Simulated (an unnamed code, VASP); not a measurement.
# Cross-check of Si (Silicon) between VASP and the unnamed code

Wanted: the spread between two codes on one cell, functional and k mesh. The structure shown comes from an earlier run, which isn't shown and may have moved the atoms alone.

Calculated with the unnamed code; plane waves, with VASP 6.6.1 beside it; LDA.

## (1) The starting structure

The structure is cubic, space group Fd-3m (No. 227). The conventional cell has a = 5.402 Å, b = 5.402 Å, c = 5.402 Å, α = 90.00°, β = 90.00°, γ = 90.00°. Nearest to Si lie 4 Si at 2.34 Å.

## (2) the unnamed code: elastic constants, LDA

The unnamed code runs on its default PAW (the set named soft_2) files.

Elastic constants are differences of stresses under small strains, so they test the stress and the mesh.

Contents of input.yaml:

```yaml
crystal:
  lattice:
    - [0.0, 2.7009737044, 2.7009737044]
    - [2.7009737044, 0.0, 2.7009737044]
    - [2.7009737044, 2.7009737044, 0.0]
  atoms:
    - { symbol: Si, position: [0.0, 0.0, 0.0] }
    - { symbol: Si, position: [0.25, 0.25, 0.25] }
kpoints:
  mp_grid: { grid: [10, 10, 10] }
hamiltonian:
  xc: lda
scf:
  occupations: { method: gaussian, width: 0.02 }
output:
  forces: true
  stress: true
  eigenvalues: true
elastic:
  mode: relaxed_ion
  stencil: two_point
```

Launch:

```console
$ dft run input.yaml --threads 4 --pin off --max-ram 8192MiB --backend cpu --events-out ev --progress --plain --runs-dir out
```

Numbers of over 12 decimals in the logs are rounded to 6 here.

The program printed:

```text
Engine: dft, x86_64-unknown-linux-gnu
Pseudopotentials: kind: paw
Pseudopotential: Si, paw, valence charge 4, recommended cutoff 420 eV (normal), Si.paw
Functional definition: SPW92
  exchange = slater_x
  correlation = pw_c
Crystal: 2 atoms, lattice volume = 39.409 Å³
Basis set: ecut = 420 eV, 749 PW (Γ)
Bands: 8, of which v1, the nominal top of the filled ones, is band 4 counted from 1 (3 counted from 0)
Symmetry: 48 space group operations
Space group: Fd-3m (ITA 227), of the structure as read, at distance tolerance 3.4e-5 Å
k-points: 47 of 1000
Non-local potential: Si, projectors of the file, l = 0: 2, l = 1: 2, l = 2: 2
PAW form: soft (Blöchl's): semilocal exchange-correlation on the pseudo side does not see the compensation charge
PAW frozen core: Si, regenerated for the run's functional, and the local potential with it (the file was generated under x = pbe(κ = 0.804, μ = 0.219515), c = pbe(β = 0.066725))
PAW one-centre angular grid: Si, 110 points (default); XC on 64 Gauss nodes
Initial density: superposition of atomic densities (neutral atoms: chi_scale 0, normalization atom), corrected by the library's trained network
Initial wavefunctions: pseudopotential atomic-orbital guess
Functional: x = slater, c = lda
SCF iter   1: F=—  HF=-1217.296655 eV  |F-HF|=—  |Δ(HF+E_count)|=         —  Δρ=4.22e-3  dr2=4.13e-3  ethr=1.77e-3  ⟨swp⟩=6.2  Hψ=3419  notcnv=0
preconditioner: auto → none  [insulator: Δε(μ)=0.463 eV  Ē_g=9.486 eV  σ=0.020 eV  W_gap=1.00  n_scr=8 (ndim 8)  ℏωp=16.7 eV  f_vac=0.000  D(μ)=0.00/eV (n_scr^D=0)  ε∞_Penn≈4.1]
SCF iter   2: F=—  HF=-1217.296073 eV  |F-HF|=—  |Δ(HF+E_count)|=   5.82e-4  Δρ=1.95e-3  dr2=8.61e-4  ethr=5.16e-5  ⟨swp⟩=2.3  Hψ=891  notcnv=0
SCF iter   3: F=—  HF=-1217.295908 eV  |F-HF|=—  |Δ(HF+E_count)|=   1.65e-4  Δρ=9.19e-5  dr2=2.93e-6  ethr=1.08e-5  ⟨swp⟩=1.5  Hψ=448  notcnv=0
SCF iter   4: F=—  HF=-1217.295907 eV  |F-HF|=—  |Δ(HF+E_count)|=   1.68e-6  Δρ=2.65e-5  dr2=3.03e-7  ethr=3.67e-8  ⟨swp⟩=2.2  Hψ=564  notcnv=0
SCF iter   5: F=—  HF=-1217.295908 eV  |F-HF|=—  |Δ(HF+E_count)|=   1.39e-6  Δρ=7.12e-6  dr2=1.57e-8  ethr=3.79e-9  ⟨swp⟩=2.0  Hψ=564  notcnv=0
SCF iter   6: F=—  HF=-1217.295908 eV  |F-HF|=—  |Δ(HF+E_count)|=   4.93e-9  Δρ=2.35e-7  dr2=1.19e-11  ethr=1.97e-10  ⟨swp⟩=2.0  Hψ=564  notcnv=0
SCF iter   7: F=—  HF=-1217.295908 eV  |F-HF|=—  |Δ(HF+E_count)|=  1.23e-11  Δρ=3.51e-8  dr2=2.07e-13  ethr=1.49e-13 (applied; sched 1.00e-12)  ⟨swp⟩=2.9  Hψ=568  notcnv=0
SCF iter   8: F=-1217.295908 eV  HF=-1217.295908 eV  |F-HF|=2.27e-13  |Δ(HF+E_count)|=  2.27e-13  Δρ=2.44e-9  dr2=3.11e-15  ethr=1.00e-12  ⟨swp⟩=4.0  Hψ=1126  notcnv=0
SCF 1 converged in 8 iterations: F = -1217.295908 eV  dr2 = 3.11e-15
  greatest PAW one-centre occupation: 0.641 electrons in one spin orbital (limit 2), on the Si atom at site 1 (counted from 0), in its partial waves of l = 0
Crystal: 2 atoms, lattice volume = 39.330 Å³
Symmetry: 16 space group operations
k-points: 102 of 1000
Initial density: handed on by an earlier stage of this run
Initial wavefunctions: those handed on with the density
iter 1 solved again at ethr=1.39e-7 eV; its pass at ethr=3.10e-3 eV (dr2=1.11e-5 eV) is discarded
SCF iter   1: F=—  HF=-1217.295820 eV  |F-HF|=—  |Δ(HF+E_count)|=         —  Δρ=1.59e-4  dr2=1.14e-5  ethr=1.39e-7  ⟨swp⟩=2.3  Hψ=7487  notcnv=0
preconditioner: auto → none  [insulator: Δε(μ)=0.431 eV  Ē_g=9.494 eV  σ=0.020 eV  W_gap=1.00  n_scr=8 (ndim 8)  ℏωp=16.7 eV  f_vac=0.000  D(μ)=0.00/eV (n_scr^D=0)  ε∞_Penn≈4.1]
SCF iter   2: F=—  HF=-1217.295816 eV  |F-HF|=—  |Δ(HF+E_count)|=   3.62e-6  Δρ=6.42e-5  dr2=1.46e-6  ethr=1.39e-7  ⟨swp⟩=1.9  Hψ=1124  notcnv=0
SCF iter   3: F=—  HF=-1217.295817 eV  |F-HF|=—  |Δ(HF+E_count)|=   4.37e-7  Δρ=9.10e-6  dr2=1.91e-8  ethr=1.82e-8  ⟨swp⟩=2.0  Hψ=1224  notcnv=0
SCF iter   4: F=—  HF=-1217.295817 eV  |F-HF|=—  |Δ(HF+E_count)|=   1.88e-9  Δρ=3.42e-7  dr2=3.19e-11  ethr=2.39e-10  ⟨swp⟩=1.0  Hψ=816  notcnv=0
SCF iter   5: F=—  HF=-1217.295817 eV  |F-HF|=—  |Δ(HF+E_count)|=  5.23e-12  Δρ=7.59e-8  dr2=1.94e-12  ethr=3.99e-13 (applied; sched 1.00e-12)  ⟨swp⟩=2.0  Hψ=1224  notcnv=0
SCF iter   6: F=-1217.295817 eV  HF=-1217.295817 eV  |F-HF|=4.55e-13  |Δ(HF+E_count)|=  2.27e-13  Δρ=3.72e-9  dr2=2.35e-15  ethr=1.00e-12  ⟨swp⟩=2.7  Hψ=2980  notcnv=0
SCF 2 converged in 6 iterations: F = -1217.295817 eV  dr2 = 2.35e-15
Crystal: 2 atoms, lattice volume = 39.487 Å³
iter 1 solved again at ethr=2.29e-12 eV; its pass at ethr=3.10e-3 eV (dr2=1.83e-10 eV) is discarded
SCF iter   1: F=—  HF=-1217.295822 eV  |F-HF|=—  |Δ(HF+E_count)|=         —  Δρ=1.81e-6  dr2=2.31e-10  ethr=2.29e-12  ⟨swp⟩=3.4  Hψ=7995  notcnv=0
preconditioner: auto → none  [insulator: Δε(μ)=0.447 eV  Ē_g=9.474 eV  σ=0.020 eV  W_gap=1.00  n_scr=8 (ndim 8)  ℏωp=16.7 eV  f_vac=0.000  D(μ)=0.00/eV (n_scr^D=0)  ε∞_Penn≈4.1]
[...]
SCF iter   2: F=—  HF=-1217.295859 eV  |F-HF|=—  |Δ(HF+E_count)|=   9.43e-8  Δρ=1.88e-5  dr2=8.67e-8  ethr=4.89e-9  ⟨swp⟩=1.0  Hψ=1370  notcnv=0
SCF iter   3: F=—  HF=-1217.295859 eV  |F-HF|=—  |Δ(HF+E_count)|=   1.52e-8  Δρ=1.76e-6  dr2=8.19e-10  ethr=1.08e-9  ⟨swp⟩=1.0  Hψ=1368  notcnv=0
SCF iter   4: F=—  HF=-1217.295859 eV  |F-HF|=—  |Δ(HF+E_count)|=  1.86e-10  Δρ=2.16e-7  dr2=9.53e-12  ethr=1.02e-11  ⟨swp⟩=2.0  Hψ=1966  notcnv=0
SCF iter   5: F=—  HF=-1217.295859 eV  |F-HF|=—  |Δ(HF+E_count)|=    0.00e0  Δρ=2.33e-8  dr2=2.49e-13  ethr=1.19e-13 (applied; sched 1.00e-12)  ⟨swp⟩=2.5  Hψ=2051  notcnv=0
SCF iter   6: F=-1217.295859 eV  HF=-1217.295859 eV  |F-HF|=6.82e-13  |Δ(HF+E_count)|=  2.27e-13  Δρ=5.83e-9  dr2=2.04e-14  ethr=1.00e-12  ⟨swp⟩=4.0  Hψ=4070  notcnv=0
SCF 5 converged in 6 iterations: F = -1217.295859 eV  dr2 = 2.04e-14
relax step   2: F+E_penalty+E_count = -1217.29585894 eV  Δ(F+E_penalty+E_count) = -1.361e-5 eV  max|allowed force component| = 5.072e-3 eV/Å  Δτ_max = 0.0005 Å  (6 SCF iters, accepted)
[...]
relax step   3: F+E_penalty+E_count = -1217.29585989 eV  Δ(F+E_penalty+E_count) = -9.460e-7 eV  max|allowed force component| = 6.086e-8 eV/Å  Δτ_max = 0.0002 Å  (6 SCF iters, accepted)
[...]
relax step   1: F+E_penalty+E_count = -1217.29584533 eV  Δ(F+E_penalty+E_count) = +0.000e0 eV  max|allowed force component| = 1.989e-2 eV/Å  Δτ_max = 0.0000 Å  (6 SCF iters, accepted)
[...]
relax step   2: F+E_penalty+E_count = -1217.29585989 eV  Δ(F+E_penalty+E_count) = -1.456e-5 eV  max|allowed force component| = 2.236e-7 eV/Å  Δτ_max = 0.0007 Å  (6 SCF iters, accepted)
iter 1 solved again at ethr=1.00e-12 eV; its pass at ethr=3.10e-3 eV (dr2=2.65e-14 eV) is discarded
SCF iter   1: F=—  HF=-1217.295860 eV  |F-HF|=—  |Δ(HF+E_count)|=         —  Δρ=7.72e-9  dr2=3.55e-14  ethr=1.00e-12  ⟨swp⟩=2.3  Hψ=12592  notcnv=0
SCF iter   2: F=-1217.295860 eV  HF=-1217.295860 eV  |F-HF|=6.82e-13  |Δ(HF+E_count)|=  1.59e-12  Δρ=2.69e-9  dr2=2.83e-15  ethr=1.00e-12  ⟨swp⟩=4.0  Hψ=4005  notcnv=0
SCF 10 converged in 2 iterations: F = -1217.295860 eV  dr2 = 2.83e-15
SCF converged after 8 iterations
Free energy (F): -1217.295908 eV
Harris-Foulkes:  -1217.295908 eV  (|F-HF|=2.27e-13)
Internal energy: -1217.295908 eV  (E = F + TS)
E sigma→0 (E₀):  -1217.295908 eV
Fermi energy:    6.445754 eV
--- Per-component energies (eV) ---
  E_band       = 8.796429
  E_kinetic    = 81.471263
  E_local      = -55.917489  (includes V_loc(G=0)·N_el)
  E_nonlocal   = 54.267312
  E_hartree    = 14.688490
  E_xc         = -109.860443
  E_vxc        = -94.575078  (∫ρ·V_xc dr)
  E_paw        = -972.365510  (= ΣΔE_a)
  E_vpaw       = -5.826572  (= ΣTr[D̂ρ^β])
  E_aug_tail   = 0.000011  (compensation charges beyond the density's cutoff)
  E_ewald      = -229.748204
  E_core_change = 0.168661  (= ΣΔE_core)
  E_smearing   = -0.000000  (= −TS)
  E_closure    = 0.000000  (closes the sum)
  Σ components = -1217.295908   (vs F -1217.295908, Δ=0.00e0)
--- Forces (eV/Å), atoms counted from 1 ---
  atom   1  Si     0.00000000    -0.00000000    -0.00000000
  atom   2  Si     0.00000000    -0.00000000    -0.00000000
  max |Σ_I F_I| component: 5.55e-17 eV/Å
--- Stress (GPa, compression-positive) ---
        0.003670       0.000000       0.000000
        0.000000       0.003670      -0.000000
       -0.000000       0.000000       0.003670
  P = ⅓ Tr σ = 0.0037 GPa (0.037 kbar)
--- Band table (eV; the first three rows and the last of 47) ---
  k-point 0: bands = ["-5.8553", "6.2190", "6.2190", "6.2190", "8.7518", "8.7518", "8.7518", "9.5820"]
  k-point 1: bands = ["-5.7226", "5.0575", "6.0168", "6.0168", "8.7570", "9.0485", "9.0485", "10.5033"]
  k-point 2: bands = ["-5.3305", "3.1725", "5.6313", "5.6313", "8.3901", "9.5588", "9.5588", "12.2504"]
  k-point 46: bands = ["-1.4990", "-1.4990", "2.3555", "2.3555", "9.5714", "9.5714", "12.1130", "12.1130"]
--- Elastic constants: 2 strain directions × 2 members + reference (group order 48) ---
  dense FFT box of the reference and of every strained cell: 27×27×27
  strains applied: 11, 23; error gains: componentwise 1.00 (the most a stress slope's error grows in a printed constant), spectral 1.73 (1 for all six strains in a standard setting)
  C = ∂σ_k/∂η_j (tension-positive GPa; Voigt order 11 22 33 23 13 12):
       160.945     64.316     64.316      0.000     -0.000     -0.000
        64.316    160.945     64.316     -0.000      0.000      0.000
        64.316     64.316    160.945      0.000      0.000     -0.000
        -0.000      0.000      0.000     75.506      0.000     -0.000
         0.000     -0.000     -0.000     -0.000     75.506     -0.000
         0.000     -0.000      0.000      0.000      0.000     75.506
  reference stress σ⁰ (GPa):     -0.004     -0.004     -0.004      0.000      0.000     -0.000
  C* (energy form; C + prestress term) asymmetry max|C*_kj − C*_jk| = 2.842e-14 GPa — a small one proves nothing (zero by symmetry where the batch's group is 432, −43m or m−3m); a large one is finite-difference/SCF noise where every solve meets its electron count
  moduli (Voigt/Reuss/Hill, GPa): K = 96.53/96.53/96.53   G = 64.63/61.63/63.13   E = 155.49   ν = 0.232
  mechanically stable: yes (min eigenvalue of sym C = 75.51 GPa)
  strain η (Voigt 11):  stress-route row diagonal C_11 = 160.94 GPa, energy-path curvature d²(F+E_count+ΔE)/dδ²/Ω₀ = 160.98 GPa
         δ    σ_11 (GPa)             F (eV)   n_scf  n_hpsi   n_pw
    -2.000e-3      -0.3261       -1217.2958169       6   16283    785   relax 0 steps, max|allowed force component| 1.39e-17 eV/Å
     2.000e-3       0.3177       -1217.2958217       4   13501    785   relax 0 steps, max|allowed force component| 1.39e-17 eV/Å
  strain η (Voigt 23):  stress-route row diagonal C_44 = 75.51 GPa, energy-path curvature d²(F+E_count+ΔE)/dδ²/Ω₀ = 75.53 GPa
         δ    σ_23 (GPa)             F (eV)   n_scf  n_hpsi   n_pw
    -2.000e-3      -0.1510       -1217.2958599       2   18826    785   relax 3 steps, max|allowed force component| 6.09e-8 eV/Å
     2.000e-3       0.1510       -1217.2958599       2   18991    785   relax 2 steps, max|allowed force component| 2.24e-7 eV/Å
```

Run time: 9.2 s. Hardware: 4 threads of Intel Xeon at 2.70GHz, shared host; peak memory 0.39 GiB.

Reading the cycles: dr2 is the Hartree energy of the density residual (eV), the measure of convergence; HF is the Harris–Foulkes estimate of the energy, which meets the free energy F at convergence.

(Part 1 of 2 ends here.)

[Lines on the potential files, build, host, timing and source positions are cut from VASP's logs without a mark.]

[Logs are printed without paths, hosts, clocks, repeated set-up lines and the standing remarks that a program may print on its own settings, such as how far it seeks lower states.]

[Hosts, paths, dates, database ids (printed as entryN), source tags and the programs' standing remarks are cut or masked in the printed files.]

[VASP runs that did not converge can be left out without a line of their own.]
